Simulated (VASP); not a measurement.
# What spin-orbit coupling changes in LaN, part 4 of 4

Aim: run bands, DOS and a relaxation of LaN twice, without and with spin-orbit coupling. All runs use r2SCAN. The start is a computed cell from the Materials Project.

VASP 6.6.1, plane waves and PAW; the level of theory is named at each step.

So far, gap on the k-mesh (eV): step 2 (reference run, r2SCAN) 1.47; step 5 (density of states (r2SCAN)) 1.47; step 6 (total and projected DOS (r2SCAN + SOC)) 1.46; step 7 (full relaxation (r2SCAN)) 1.48.

### 8. Relaxing cell and atoms (r2SCAN + SOC)

This step: r2SCAN, spin-orbit coupling; plane waves and PAW (La, N) (VASP 6.6.1).

The same relaxation with spinors and spin-orbit coupling.

INCAR reads:

```
SYSTEM = LaN
PREC = Accurate
ENCUT = 520
EDIFF = 1E-06
NELM = 100
ISMEAR = -1
SIGMA = 0.05
LREAL = .FALSE.
ALGO = Normal
METAGGA = R2SCAN
LASPH = .TRUE.
LNONCOLLINEAR = .TRUE.
MAGMOM = 0 0 0 0 0 0 0 0 0 0 0 0
NBANDS = 44
GGA_COMPAT = .FALSE.
LSORBIT = .TRUE.
LMAXMIX = 6
LORBIT = 11
LWAVE = .FALSE.
LCHARG = .FALSE.
KPAR = 4
IBRION = 2
NSW = 60
ISIF = 3
EDIFFG = -0.01
```

POSCAR reads:

```
LaN
1.0
    4.1362225310      0.0000000000      0.0000000000
   -2.0681112655      3.5820737876      0.0000000000
    0.0000000000      0.0000000000      5.9225931000
La N
2 2
Direct
    0.3333333300      0.6666666700      0.9975476600
    0.6666666700      0.3333333300      0.4975476600
    0.3333333300      0.6666666700      0.4124523400
    0.6666666700      0.3333333300      0.9124523400
```

KPOINTS reads:

```
Automatic mesh
0
Gamma
6 6 4
0 0 0
```

The projector-augmented-wave data sets are La and N (PBE family, release 64).

On the command line:

```bash
$ mpirun -np 4 vasp_ncl
```

The program printed:

```text
[... set-up lines as in an earlier step ...]
 entering main loop
       N       E                     dE             d eps       ncg     rms          rms(c)
[... 16 cycles as in an earlier step ...]
   1 F= -.84536737E+02 E0= -.84536737E+02  d E =-.845367E+02  mag=    -0.0000    -0.0000    -0.0000
 curvature:   0.00 expect dE= 0.000E+00 dE for cont linesearch  0.000E+00
 trial: gam= 0.00000 g(F)=  0.601E-04 g(S)=  0.326E-03 ort = 0.000E+00 (trialstep = 0.100E+01)
 search vector abs. value=  0.386E-03
 bond charge predicted
       N       E                     dE             d eps       ncg     rms          rms(c)
DAV:   1    -0.845379934404E+02   -0.12567E-02   -0.61186E-02  4004   0.242E+00    0.222E-01
DAV:   2    -0.845370667578E+02    0.92668E-03   -0.44212E-03  4456   0.744E-01    0.895E-02
DAV:   3    -0.845368207980E+02    0.24596E-03   -0.78617E-04  4312   0.371E-01    0.248E-02
DAV:   4    -0.845368168649E+02    0.39331E-05   -0.15942E-04  4576   0.126E-01    0.136E-02
DAV:   5    -0.845368191082E+02   -0.22434E-05   -0.27737E-05  4828   0.504E-02    0.662E-03
DAV:   6    -0.845368214953E+02   -0.23871E-05   -0.57553E-06  4000   0.322E-02    0.347E-03
DAV:   7    -0.845368254863E+02   -0.39910E-05   -0.12799E-05  3736   0.330E-02    0.300E-03
DAV:   8    -0.845368244887E+02    0.99761E-06   -0.10646E-05  3668   0.336E-02    0.909E-04
DAV:   9    -0.845368250680E+02   -0.57931E-06   -0.58751E-07  2336   0.142E-02
   2 F= -.84536825E+02 E0= -.84536825E+02  d E =-.883553E-04  mag=     0.0000     0.0000     0.0000
[...]
3 F= -.84536858E+02 E0= -.84536858E+02  d E =-.121697E-03  mag=     0.0000    -0.0000     0.0000
[...]
4 F= -.84536973E+02 E0= -.84536973E+02  d E =-.114905E-03  mag=     0.0000    -0.0000    -0.0000
 ZBRENT: can't locate minimum, use default step
 trial-energy change:   -0.000115  1 .order   -0.000113   -0.000122   -0.000105
 step:   3.7179(harm=  6.7192)  dis= 0.00454  next Energy=   -84.537298 (dE=-0.440E-03)
 bond charge predicted
       N       E                     dE             d eps       ncg     rms          rms(c)
DAV:   1    -0.845604204410E+02   -0.23448E-01   -0.41588E-01  4180   0.821E+00    0.402E-01
DAV:   2    -0.845356622299E+02    0.24758E-01   -0.18602E-01  4312   0.540E+00    0.108E-01
DAV:   3    -0.845368072800E+02   -0.11451E-02   -0.12654E-02  4752   0.109E+00    0.966E-02
DAV:   4    -0.845370938546E+02   -0.28657E-03   -0.17590E-03  4856   0.437E-01    0.838E-02
DAV:   5    -0.845372997728E+02   -0.20592E-03   -0.10121E-03  4896   0.260E-01    0.477E-02
DAV:   6    -0.845372522051E+02    0.47568E-04   -0.28916E-04  4928   0.149E-01    0.170E-02
DAV:   7    -0.845371900126E+02    0.62193E-04   -0.46111E-05  4608   0.939E-02    0.572E-03
DAV:   8    -0.845371904931E+02   -0.48058E-06   -0.10109E-05  3416   0.311E-02    0.205E-03
DAV:   9    -0.845371905221E+02   -0.28929E-07   -0.21741E-06  2760   0.199E-02
   5 F= -.84537191E+02 E0= -.84537191E+02  d E =-.332113E-03  mag=     0.0000     0.0000    -0.0000
 curvature:  -3.22 expect dE=-0.208E-03 dE for cont linesearch -0.128E-03
 trial: gam=-0.09900 g(F)=  0.104E-04 g(S)=  0.542E-04 ort = 0.825E-04 (trialstep = 0.149E+01)
 search vector abs. value=  0.499E-04
 reached required accuracy - stopping structural energy minimisation
```

Wall time 11 min (4 MPI ranks of Intel Xeon 6975P-C (Granite Rapids), shared host); peak memory 2.3 GiB.

From OUTCAR (step 8):

```text
   NELECT =      32.0000    total number of electrons

 E-fermi :   7.0834

 k-point     1 :       0.0000    0.0000    0.0000
  band No.  band energies     occupation
    ...
     28       4.5660      1.00000
     29       4.7691      1.00000
     30       4.7691      1.00000
     31       5.8425      1.00000
     32       5.8425      1.00000
     33       7.7897      0.00000
     34       7.7897      0.00000
     35       9.4842      0.00000
     36       9.4842      0.00000
     37       9.4896      0.00000
    ...

  Total        0.0380607      0.0380607     -0.0399674     -0.0000000      0.0000000     -0.0000000
  in kB        0.6967526      0.6967526     -0.7316566     -0.0000000      0.0000000     -0.0000000
  external PRESSURE =       0.2206162 kB  Pullay stress =       0.0000000 kB

 POSITION                                       TOTAL-FORCE (eV/Angst)
 -----------------------------------------------------------------------------------
     -0.00000      2.38901      5.88273        -0.000000     -0.000000     -0.007329
      2.06894      1.19451      2.93159        -0.000000      0.000000     -0.007329
     -0.00000      2.38901      2.43949        -0.000000     -0.000000      0.007329
      2.06894      1.19451      5.39064         0.000000     -0.000000      0.007329
 -----------------------------------------------------------------------------------
    total drift:                               -0.000031      0.000018      0.006528

  FREE ENERGIE OF THE ION-ELECTRON SYSTEM (eV)
  ---------------------------------------------------
  free  energy   TOTEN  =       -84.5371905221 eV

  energy  without entropy=      -84.5371905060  energy(sigma->0) =      -84.53719051

 Spin-Orbit-Coupling matrix elements
 Ion:    1  E_soc:     -0.5555770
 Ion:    2  E_soc:     -0.5555770
 Ion:    3  E_soc:     -0.0002145
 Ion:    4  E_soc:     -0.0002145

 magnetization (x)
# of ion       s       p       d       f       tot
--------------------------------------------------
    1        0.000   0.000  -0.000   0.000   0.000
    2       -0.000  -0.000   0.000  -0.000  -0.000
    3        0.000   0.000   0.000   0.000   0.000
    4       -0.000   0.000   0.000   0.000   0.000
--------------------------------------------------
tot          0.000   0.000   0.000  -0.000   0.000

 magnetization (z)
# of ion       s       p       d       f       tot
--------------------------------------------------
    1        0.000  -0.000   0.000   0.000   0.000
    2       -0.000   0.000   0.000   0.000   0.000
    3        0.000   0.000   0.000   0.000   0.000
    4       -0.000   0.000   0.000   0.000   0.000
--------------------------------------------------
tot          0.000   0.000   0.000   0.000   0.000

[... 10 parts as in an earlier step ...]

[... 9 further parts left out ...]
```

CONTCAR:

```
LaN
   1.00000000000000
     4.1378885844273885    0.0000000000000000    0.0000000000000000
    -2.0689442922136942    3.5835166321922389    0.0000000000000000
     0.0000000000000000    0.0000000000000000    5.9022891800301451
  La              N
     2     2
Direct
     0.3333333300000021    0.6666666699999979    0.9966867436658053
     0.6666666699999979    0.3333333300000021    0.4966867436658054
     0.3333333300000021    0.6666666699999979    0.4133132563341983
     0.6666666699999979    0.3333333300000021    0.9133132563341984
```

The steps of the relaxation:

```csv
step,energy less that of the first step (eV),largest force (eV/Å),pressure (GPa),volume (Å³)
1,0.0000,0.0176,-0.17,87.75
2,-0.0001,0.0204,0.16,87.46
3,-0.0001,0.0197,0.05,87.56
4,-0.0002,0.0155,0.04,87.55
5,-0.0005,0.0073,0.02,87.52
```

```csv
"conventional cell, symmetrised",before,after,change
a (Å),4.136,4.138,+0.0 %
b (Å),4.136,4.138,+0.0 %
c (Å),5.923,5.902,-0.3 %
volume (Å³/atom),21.94,21.88,-0.3 %
```

The relaxed structure:

```cif
data_structure
_symmetry_space_group_name_H-M 'P 1'
_symmetry_Int_Tables_number 1
_cell_length_a 4.1379
_cell_length_b 4.1379
_cell_length_c 5.9023
_cell_angle_alpha 90.000
_cell_angle_beta 90.000
_cell_angle_gamma 120.000
_cell_volume 87.52
loop_
_atom_site_label
_atom_site_type_symbol
_atom_site_fract_x
_atom_site_fract_y
_atom_site_fract_z
_atom_site_occupancy
La1 La 0.33333 0.66667 0.99669 1
La2 La 0.66667 0.33333 0.49669 1
N3 N 0.33333 0.66667 0.41331 1
N4 N 0.66667 0.33333 0.91331 1
```

This step gave:

- bands: 44
- irreducible k-points: 28
- free energy (TOTEN): -84.5372 eV
- Fermi energy: 7.083 eV
- pressure: 0.02206 GPa
- SCF cycles over all ionic steps: 47
- gap on the k-mesh: 1.454 eV
- least direct gap on the k-mesh: 1.794 eV

On-site spin-orbit energy by atom:

```csv
atom,on-site spin-orbit energy (eV)
La1,-0.556
La2,-0.556
N3,0.000
N4,0.000
```

The cell ends at 21.88 Å³/atom, +0.1 % from the run without the coupling. The run took 3.6 times the core time, with 44 spinor bands against 22.

The cell shrank by 0.3 % in volume. From the first step to the last the energy fell by 0.000 eV, and the largest move was 0.005 Å (La2 and 3 other atoms alike).

### 9. Side by side

| quantity | without | with spin-orbit coupling |
| --- | --- | --- |
| gap (eV) | 1.466 | 1.453 |
| core minutes, bands | 8.1 | 57 |
| core minutes, DOS | 2.3 | 13 |
| relaxed volume (Å³/atom) | 21.85 | 21.88 |
| core minutes, relaxation | 12 | 42 |

### 10. Results

| Quantity | Value |
| --- | --- |
| gap (eV), without → with | 1.466 → 1.453 |
| relaxed volume (Å³/atom), without → with | 21.85 → 21.88 |

In words: Spin-orbit coupling moves the gap of LaN from 1.47 to 1.45 eV. The relaxed volume moves by +0.1 %. The spinor runs cost 3.6 to 7.1 times as much, on a shared host. Semilocal functionals usually underestimate gaps.

[Lines on the potential files, build, host, timing and source positions are cut from VASP's logs without a mark.]

[Logs are printed without paths, hosts, clocks, repeated set-up lines and the standing remarks that a program may print on its own settings, such as how far it seeks lower states.]

[Hosts, paths, dates, database ids (printed as entryN), source tags and the programs' standing remarks are cut or masked in the printed files.]

[A measured line is paired with the nearest computed mode of its activity, which favours agreement.]

[In band tables of VASP the shares of atoms and orbitals are scaled to a sum of 1 inside the atoms' spheres.]
